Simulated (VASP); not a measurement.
# CaAs2Pd2 with rev-vdW-DF2: from relaxation to properties

What structure and properties does rev-vdW-DF2 give CaAs2Pd2, and how near are they to the measured ones? The steps: full relaxation (rev-vdW-DF2), density, ELF and potential (rev-vdW-DF2), band structure (rev-vdW-DF2), density of states (rev-vdW-DF2), vibrations at Γ (rev-vdW-DF2), volume scan with rev-vdW-DF2 and fit for rev-vdW-DF2. The start is a computed cell from the Materials Project.

Calculated with VASP 6.6.1; rev-vdW-DF2; plane waves and PAW (Ca_sv, As, Pd).

**Measured values to reproduce.**

For CaPd2As2, ThCr2Si2-type, collapsed tetragonal (crushed flux-grown crystals), “Superconducting and Normal State Properties of APd2As2 (A = Ca, Sr, Ba) Single Crystals” (2013, arxiv:1304.7148) gives, by powder XRD, Rietveld: lattice constant a 4.2824 ± 0.0002 Å; lattice constant c 10.088 ± 0.0004 Å.

**1. Starting point**

Before any relaxation, the start is as follows. It takes space group I4/mmm (No. 139, tetragonal). Conventional cell: a = 4.310 Å, b = 4.310 Å, c = 10.227 Å, α = 90.00°, β = 90.00°, γ = 90.00°. Nearest to Ca lie 10 As at 3.29 to 3.88 Å and 8 Pd at 3.34 Å. As has 1 As at 2.46 Å and 4 Pd at 2.53 Å and 5 Ca at 3.29 to 3.88 Å nearest. Pd has 4 As at 2.53 Å and 4 Pd at 3.05 Å and 4 Ca at 3.34 Å nearest. Farther neighbours are not listed.

**2. Full relaxation (rev-vdW-DF2)**

Properties are meant for the cell that this level of theory prefers, so cell and atoms are relaxed first (ISIF = 3) until forces and stress are small; EDIFFG sets the threshold. rev-vdW-DF2 revises the exchange of vdW-DF2 for solids. LUSE_VDW switches on a nonlocal correlation term for dispersion.

File INCAR:

```
SYSTEM = CaAs2Pd2
PREC = Accurate
ENCUT = 400
EDIFF = 1E-06
NELM = 100
ISMEAR = 1
SIGMA = 0.2
LREAL = .FALSE.
ALGO = Normal
GGA = MK
AGGAC = 0
LUSE_VDW = .TRUE.
PARAM1 = 0.1234
PARAM2 = 0.711357
ZAB_VDW = -1.8867
LASPH = .TRUE.
NBANDS = 26
LORBIT = 11
LWAVE = .FALSE.
LCHARG = .FALSE.
KPAR = 4
IBRION = 2
NSW = 60
ISIF = 3
EDIFFG = -0.01
```

File POSCAR:

```
CaAs2Pd2
1.0
   -2.1548951894      2.1548951894      5.1133625126
    2.1548951894     -2.1548951894      5.1133625126
    2.1548951894      2.1548951894     -5.1133625126
Ca As Pd
1 2 2
Direct
    0.0000000000      0.0000000000      0.0000000000
    0.3797473200      0.3797473200      0.0000000000
    0.6202526800      0.6202526800      0.0000000000
    0.7500000000      0.2500000000      0.5000000000
    0.2500000000      0.7500000000      0.5000000000
```

File KPOINTS:

```
Automatic mesh
0
Gamma
7 7 7
0 0 0
```

PAW data sets: Ca_sv, As and Pd (PBE family, release 64).

Launch:

```
> mpirun -np 4 vasp_std
```

The program printed:

```text
[banner, memory and clock lines left out]
running    4 mpi-ranks, on    1 nodes
 distrk:  each k-point on    1 cores,    4 groups
 distr:  one band on    1 cores,    1 groups

 POSCAR found type information on POSCAR CaAsPd
 POSCAR found :  3 types and       5 ions
|                                                                             |
|               ----> ADVICE to this user running VASP <----                  |
|                                                                             |
|     You have switched on vdW-DFT.                                           |
|     This routine was written and supplied by Jiri Klimes. We recommend      |
|     that you carefully read and cite the following publications:            |
|       J. Klimes, D.R. Bowler, A. Michelides                                 |
|          J. Phys.: Cond Matt. 22 022201 (2010)                              |
|       J. Klimes, D.R. Bowler, A. Michelides                                 |
|          Phys. Rev. B. 83, 195131 (2011)                                    |
|     and references therein.                                                 |
|                                                                             |

|                                                                             |
|               ----> ADVICE to this user running VASP <----                  |
|                                                                             |
|     You enforced a specific xc type in the INCAR file but a different       |
|     [... a line on the potential file left out ...]
|     I HOPE YOU KNOW WHAT YOU ARE DOING!                                     |
|                                                                             |

 LDA part: xc-table for (Slater+PW92), standard interpolation
 POSCAR, INCAR and KPOINTS ok, starting setup
 FFT: planning ... GRIDC
 FFT: planning ... GRID_SOFT
 FFT: planning ... GRID
 WAVECAR not read
 entering main loop
       N       E                     dE             d eps       ncg     rms          rms(c)
DAV:   1     0.237961345105E+03    0.23796E+03   -0.16537E+04  2080   0.118E+03
DAV:   2    -0.457706058387E+01   -0.24254E+03   -0.23681E+03  2256   0.297E+02
DAV:   3    -0.156957610578E+02   -0.11119E+02   -0.10891E+02  3092   0.587E+01
DAV:   4    -0.160537602261E+02   -0.35800E+00   -0.35714E+00  3196   0.897E+00
DAV:   5    -0.160585868356E+02   -0.48266E-02   -0.48245E-02  2950   0.961E-01    0.111E+01
DAV:   6    -0.157201384919E+02    0.33845E+00   -0.34937E+00  2668   0.134E+01    0.626E+00
DAV:   7    -0.156029017553E+02    0.11724E+00   -0.76918E-01  2642   0.681E+00    0.367E+00
DAV:   8    -0.155775655143E+02    0.25336E-01   -0.74609E-02  2700   0.187E+00    0.359E-01
DAV:   9    -0.155749671517E+02    0.25984E-02   -0.14381E-02  2688   0.815E-01    0.151E-01
DAV:  10    -0.155750993501E+02   -0.13220E-03   -0.15133E-03  2764   0.235E-01    0.761E-02
DAV:  11    -0.155751499239E+02   -0.50574E-04   -0.21826E-04  2740   0.862E-02    0.194E-02
DAV:  12    -0.155751460378E+02    0.38861E-05   -0.43750E-05  2632   0.477E-02    0.667E-03
DAV:  13    -0.155751459583E+02    0.79437E-07   -0.48892E-06  2520   0.164E-02
   1 F= -.15575146E+02 E0= -.15578194E+02  d E =-.155751E+02
 curvature:   0.00 expect dE= 0.000E+00 dE for cont linesearch  0.000E+00
 trial: gam= 0.00000 g(F)=  0.773E-03 g(S)=  0.750E-03 ort = 0.000E+00 (trialstep = 0.100E+01)
 search vector abs. value=  0.152E-02
 bond charge predicted
       N       E                     dE             d eps       ncg     rms          rms(c)
DAV:   1    -0.155841797652E+02   -0.90337E-02   -0.18411E-01  2148   0.345E+00    0.591E-01
DAV:   2    -0.155773747915E+02    0.68050E-02   -0.55787E-02  2374   0.193E+00    0.261E-01
DAV:   3    -0.155760132765E+02    0.13615E-02   -0.50073E-03  2678   0.605E-01    0.105E-01
DAV:   4    -0.155758293272E+02    0.18395E-03   -0.18283E-03  3202   0.210E-01    0.325E-02
DAV:   5    -0.155758190499E+02    0.10277E-04   -0.20162E-04  2668   0.102E-01    0.216E-02
DAV:   6    -0.155758232519E+02   -0.42020E-05   -0.27967E-05  3354   0.359E-02    0.632E-03
DAV:   7    -0.155758234004E+02   -0.14848E-06   -0.97208E-06  3226   0.169E-02
   2 F= -.15575823E+02 E0= -.15578859E+02  d E =-.677442E-03
[...]
3 F= -.15575828E+02 E0= -.15578865E+02  d E =-.682199E-03
[...]
4 F= -.15575967E+02 E0= -.15578951E+02  d E =-.139070E-03
[...]
5 F= -.15575968E+02 E0= -.15578949E+02  d E =-.139639E-03
 curvature:  -0.56 expect dE=-0.578E-04 dE for cont linesearch -0.159E-07
 trial: gam= 0.47566 g(F)=  0.142E-05 g(S)=  0.102E-03 ort =-0.285E-05 (trialstep = 0.987E+00)
 search vector abs. value=  0.166E-03
 bond charge predicted
       N       E                     dE             d eps       ncg     rms          rms(c)
DAV:   1    -0.155762776993E+02   -0.30931E-03   -0.13192E-02  2084   0.794E-01    0.896E-02
DAV:   2    -0.155761022741E+02    0.17543E-03   -0.44290E-04  2596   0.158E-01    0.449E-02
DAV:   3    -0.155760524785E+02    0.49796E-04   -0.10165E-04  2700   0.690E-02    0.194E-02
DAV:   4    -0.155760440627E+02    0.84159E-05   -0.33164E-05  2934   0.411E-02    0.762E-03
DAV:   5    -0.155760433028E+02    0.75986E-06   -0.26001E-06  2224   0.109E-02
   6 F= -.15576043E+02 E0= -.15578988E+02  d E =-.755066E-04
 trial-energy change:   -0.000076  1 .order   -0.000078   -0.000101   -0.000056
 step:   2.2151(harm=  2.2151)  dis= 0.00206  next Energy=   -15.576081 (dE=-0.113E-03)
 reached required accuracy - stopping structural energy minimisation
```

Wall time 9 min (4 MPI ranks of AMD EPYC 7R43, shared host); peak memory 2.3 GiB.

The logs omit lines about the potential files and the build; timing stands in the text.

OUTCAR, selected parts (step 2):

```text
ion  position               nearest neighbor table
   1  0.000  0.000  0.000-
   2  0.380  0.380  0.000-   3 2.46   5 2.53   4 2.53   4 2.53   5 2.53
   3  0.620  0.620  0.000-   2 2.46   4 2.53   5 2.53   4 2.53   5 2.53
   4  0.750  0.250  0.500-   2 2.53   3 2.53   2 2.53   3 2.53   5 3.05   5 3.05   5 3.05   5 3.05

  LATTYP: Found a body centered tetragonal cell.
 ALAT       =     4.3097903788
 C/A-ratio  =     2.3729054377

 Subroutine GETGRP returns: Found 16 space group operations
 (whereof 16 operations were pure point group operations)

The static configuration has the point symmetry D_4h.

 Found     40 irreducible k-points:

   k-points           NKPTS =     40   k-points in BZ     NKDIM =     40   number of bands    NBANDS=     26

   dimension x,y,z NGX =    40 NGY =   40 NGZ =   40
   dimension x,y,z NGXF=    80 NGYF=   80 NGZF=   80

   ENCUT  =  400.0 eV  29.40 Ry    5.42 a.u.   9.71  9.71  9.71*2*pi/ulx,y,z

   NELECT =      40.0000    total number of electrons

 k-points in reciprocal lattice and weights: Automatic mesh
   0.00000000  0.00000000  0.00000000       0.003
   0.14285714  0.00000000 -0.00000000       0.023
   0.28571429  0.00000000  0.00000000       0.023
   0.42857143 -0.00000000  0.00000000       0.023
   0.14285714  0.14285714 -0.00000000       0.023
   0.28571429  0.14285714  0.00000000       0.047
   0.42857143  0.14285714  0.00000000       0.047
  -0.42857143  0.14285714  0.00000000       0.047
  -0.28571429  0.14285714  0.00000000       0.047
[...]
-0.42857143  0.42857143  0.42857143       0.012
  -0.42857143 -0.42857143  0.42857143       0.006

 average (electrostatic) potential at core
       1 -43.1858       2 -48.3629       3 -48.3629       4 -73.9460       5 -73.9460

 E-fermi :   6.7911

 k-point     1 :       0.0000    0.0000    0.0000
  band No.  band energies     occupation
    ...
     15       4.2328      2.00000
     16       4.6039      2.00000
     17       5.4759      2.00000
     18       5.4759      2.00000
     19       5.4929      2.00000
     20       7.2749     -0.00330
     21       7.2749     -0.00330
     22       7.6090     -0.00000
     23       8.3492     -0.00000
     24      10.1163     -0.00000
    ...

 k-point     2 :       0.1429    0.0000   -0.0000
  band No.  band energies     occupation
    ...
     16       4.4716      2.00000
     17       4.8709      2.00000
     18       5.0044      2.00000
     19       6.1055      2.00001
     20       6.6095      2.02548
     21       7.2173     -0.01023
     22       8.2143     -0.00000
     23       9.0266     -0.00000
     24      10.3260     -0.00000
     25      10.4281     -0.00000
    ...

 k-point     3 :       0.2857    0.0000    0.0000
  band No.  band energies     occupation
    ...
     16       4.1854      2.00000
     17       4.3306      2.00000
     18       4.6911      2.00000
     19       6.3607      2.00949
     20       6.4348      2.03030
     21       7.4947     -0.00001
     22       8.8024     -0.00000
     23       9.6098     -0.00000
     24       9.7833     -0.00000
     25      10.7954      0.00000
    ...

Total vdW correction in eV:      6.9332752

  Total        0.0295138      0.0295138     -0.0430783      0.0000000     -0.0000000      0.0000000
  in kB        0.4960652      0.4960652     -0.7240560      0.0000000     -0.0000000      0.0000000
  external PRESSURE =       0.0893581 kB  Pullay stress =       0.0000000 kB

  energy-cutoff  :      400.00
  volume of cell :       95.32
      direct lattice vectors                 reciprocal lattice vectors
    -2.158613817  2.158613817  5.114308424     0.000000000  0.231630130  0.097764929
     2.158613817 -2.158613817  5.114308424     0.231630130  0.000000000  0.097764929
     2.158613817  2.158613817 -5.114308424     0.231630130  0.231630130  0.000000000

 POSITION                                       TOTAL-FORCE (eV/Angst)
 -----------------------------------------------------------------------------------
      2.15861      2.15861      5.11431         0.000000      0.000000     -0.000000
      0.00000      0.00000      3.87711        -0.000000     -0.000000      0.005496
      0.00000      0.00000      6.35150        -0.000000     -0.000000     -0.005496
      0.00000      2.15861      2.55715         0.000000      0.000000      0.000000
      2.15861      0.00000      2.55715         0.000000      0.000000     -0.000000
 -----------------------------------------------------------------------------------
    total drift:                               -0.000000     -0.000000      0.000000

  FREE ENERGIE OF THE ION-ELECTRON SYSTEM (eV)
  ---------------------------------------------------
  free  energy   TOTEN  =       -15.5760433028 eV

  energy  without entropy=      -15.5848762090  energy(sigma->0) =      -15.57898760

Total vdW correction in eV:      6.9332764

 reached required accuracy - stopping structural energy minimisation

 total charge
# of ion       s       p       d       tot
------------------------------------------
    1        2.025   5.836   0.256   8.116
    2        1.224   1.464   0.079   2.767
    3        1.224   1.464   0.079   2.767
    4        0.443   0.491   8.640   9.574
    5        0.443   0.491   8.640   9.574
--------------------------------------------------
tot          5.360   9.744  17.695  32.799

[... 3 further parts left out ...]
```

The PAW data sets were made with PBE, which is usual practice but a small mismatch for other functionals. The run keeps the 16 symmetry operations of its start, so it cannot find a distortion of lower symmetry.

Relaxation path:

```
step  energy less that of the first step (eV)  largest force (eV/Å)  pressure (GPa)  volume (Å³)
   1                                   0.0000                0.0895            0.27        94.98
   2                                  -0.0007                0.0306           -0.15        95.42
   3                                  -0.0007                0.0361           -0.09        95.37
   4                                  -0.0008                0.0024            0.04        95.28
   5                                  -0.0008                0.0038            0.05        95.28
   6                                  -0.0009                0.0055            0.01        95.32
```

```
conventional cell, symmetrised  before   after  change
                         a (Å)   4.310   4.317  +0.2 %
                         b (Å)   4.310   4.317  +0.2 %
                         c (Å)  10.227  10.229  +0.0 %
              volume (Å³/atom)   19.00   19.06  +0.4 %
```

The relaxed structure:

```xyz
5
Lattice="-2.1586 2.1586 5.1143 2.1586 -2.1586 5.1143 2.1586 2.1586 -5.1143" Properties=species:S:1:pos:R:3 pbc="T T T"
Ca    0.0000    0.0000    0.0000
As    0.0000    0.0000    3.8771
As    0.0000    0.0000    6.3515
Pd    0.0000    2.1586    2.5572
Pd    2.1586    0.0000    2.5572
```

Numbers from this step:

```yaml
electrons: 40
bands: 26
irreducible_k_points: 40
symmetry_operations: 16
free_energy_toten: -15.58 eV
energy_at_zero_smearing: -15.58 eV
fermi_energy: 6.791 eV
pressure: 0.008936 GPa
metallic: yes
scf_cycles_over_all_ionic_steps: 39
```

It ends with a largest force of 0.005 eV/Å and a pressure of 0.01 GPa.

[end of part 1 of 6]

[Lines on the potential files, build, host, timing and source positions are cut from VASP's logs without a mark.]

[Logs are printed without paths, hosts, clocks, repeated set-up lines and the standing remarks that a program may print on its own settings, such as how far it seeks lower states.]

[Hosts, paths, dates, database ids (printed as entryN), source tags and the programs' standing remarks are cut or masked in the printed files.]

[A measured line is paired with the nearest computed mode of its activity, which favours agreement.]

[In band tables of VASP the shares of atoms and orbitals are scaled to a sum of 1 inside the atoms' spheres.]
